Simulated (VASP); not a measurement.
Set up this calculation in VASP 6.6.1, as the native input.

| Item | Value |
| --- | --- |
| Task | md scan |
| Functional | r2SCAN |
| Potentials or basis | VASP PAW PBE potentials, release 64 (S, Mg) |
| Cutoff | 340 eV |
| k mesh | 6 × 6 × 6 |
| Occupations | gaussian, width 0.03 eV |
| Spin | no spin polarisation |
| Mode name | optical mode at Gamma along [111] |
| Step ang | 0.02 |
| Start ang | -0.08 |
| Mode mass amu | 13.8245 |
| Ladder | scan |
| Ladder role | point |
| Ladder axis | k_mesh |
| Ladder value | 6 × 6 × 6 |
| Further INCAR settings | ALGO = Normal; EDIFF = 1e-07; ISYM = 0; IBRION = 0; POTIM = 1; NSW = 9 |

The structure of MgS (Niningerite) lies in POSCAR:

```
MgS
1.0
    0.0000000000      2.6016500000      2.6016500000
    2.6016500000      0.0000000000      2.6016500000
    2.6016500000      2.6016500000      0.0000000000
S Mg
1 1
Direct
    0.4961723113      0.4961723113      0.4961723113
    0.0050489899      0.0050489899      0.0050489899

    0.0049791531   0.0049791531   0.0049791531
   -0.0065678523  -0.0065678523  -0.0065678523
```

The input as run:

INCAR

```
SYSTEM = MgS
METAGGA  = R2SCAN         ! meta-GGA
LMIXTAU  = .TRUE.       
PREC     = Accurate       ! precision mode
ENCUT    = 340            ! plane-wave cutoff, eV
EDIFF    = 1E-7           ! SCF threshold, eV
ALGO     = Normal         ! electronic algorithm
LREAL    = .FALSE.        ! projectors in reciprocal space
LASPH    = .TRUE.         ! aspherical terms in the spheres
ISMEAR   = 0              ! smearing method
SIGMA    = 0.03           ! smearing width, eV
ISYM     = 0            
LWAVE    = .FALSE.        ! write WAVECAR
LCHARG   = .FALSE.        ! write CHGCAR
IBRION   = 0              ! ionic algorithm
SMASS    = -2           
POTIM    = 1              ! step
NSW      = 9              ! ionic steps
NELMIN   = 4            
KPAR     = 2
```

KPOINTS

```
Automatic mesh
0
Gamma
  6 6 6
  0 0 0
```

Potentials or basis: VASP PAW PBE potentials, release 64 (S, Mg).

Command:

```sh
$ cat potpaw_PBE.64/S/POTCAR potpaw_PBE.64/Mg/POTCAR > POTCAR
$ mpirun -np 2 vasp_std > vasp.out
```

Wall time 58 s on 2 MPI ranks on Intel(R) Xeon(R) 6975P-C (Granite Rapids), with other jobs on the host, peak memory 0.16 GiB a rank.
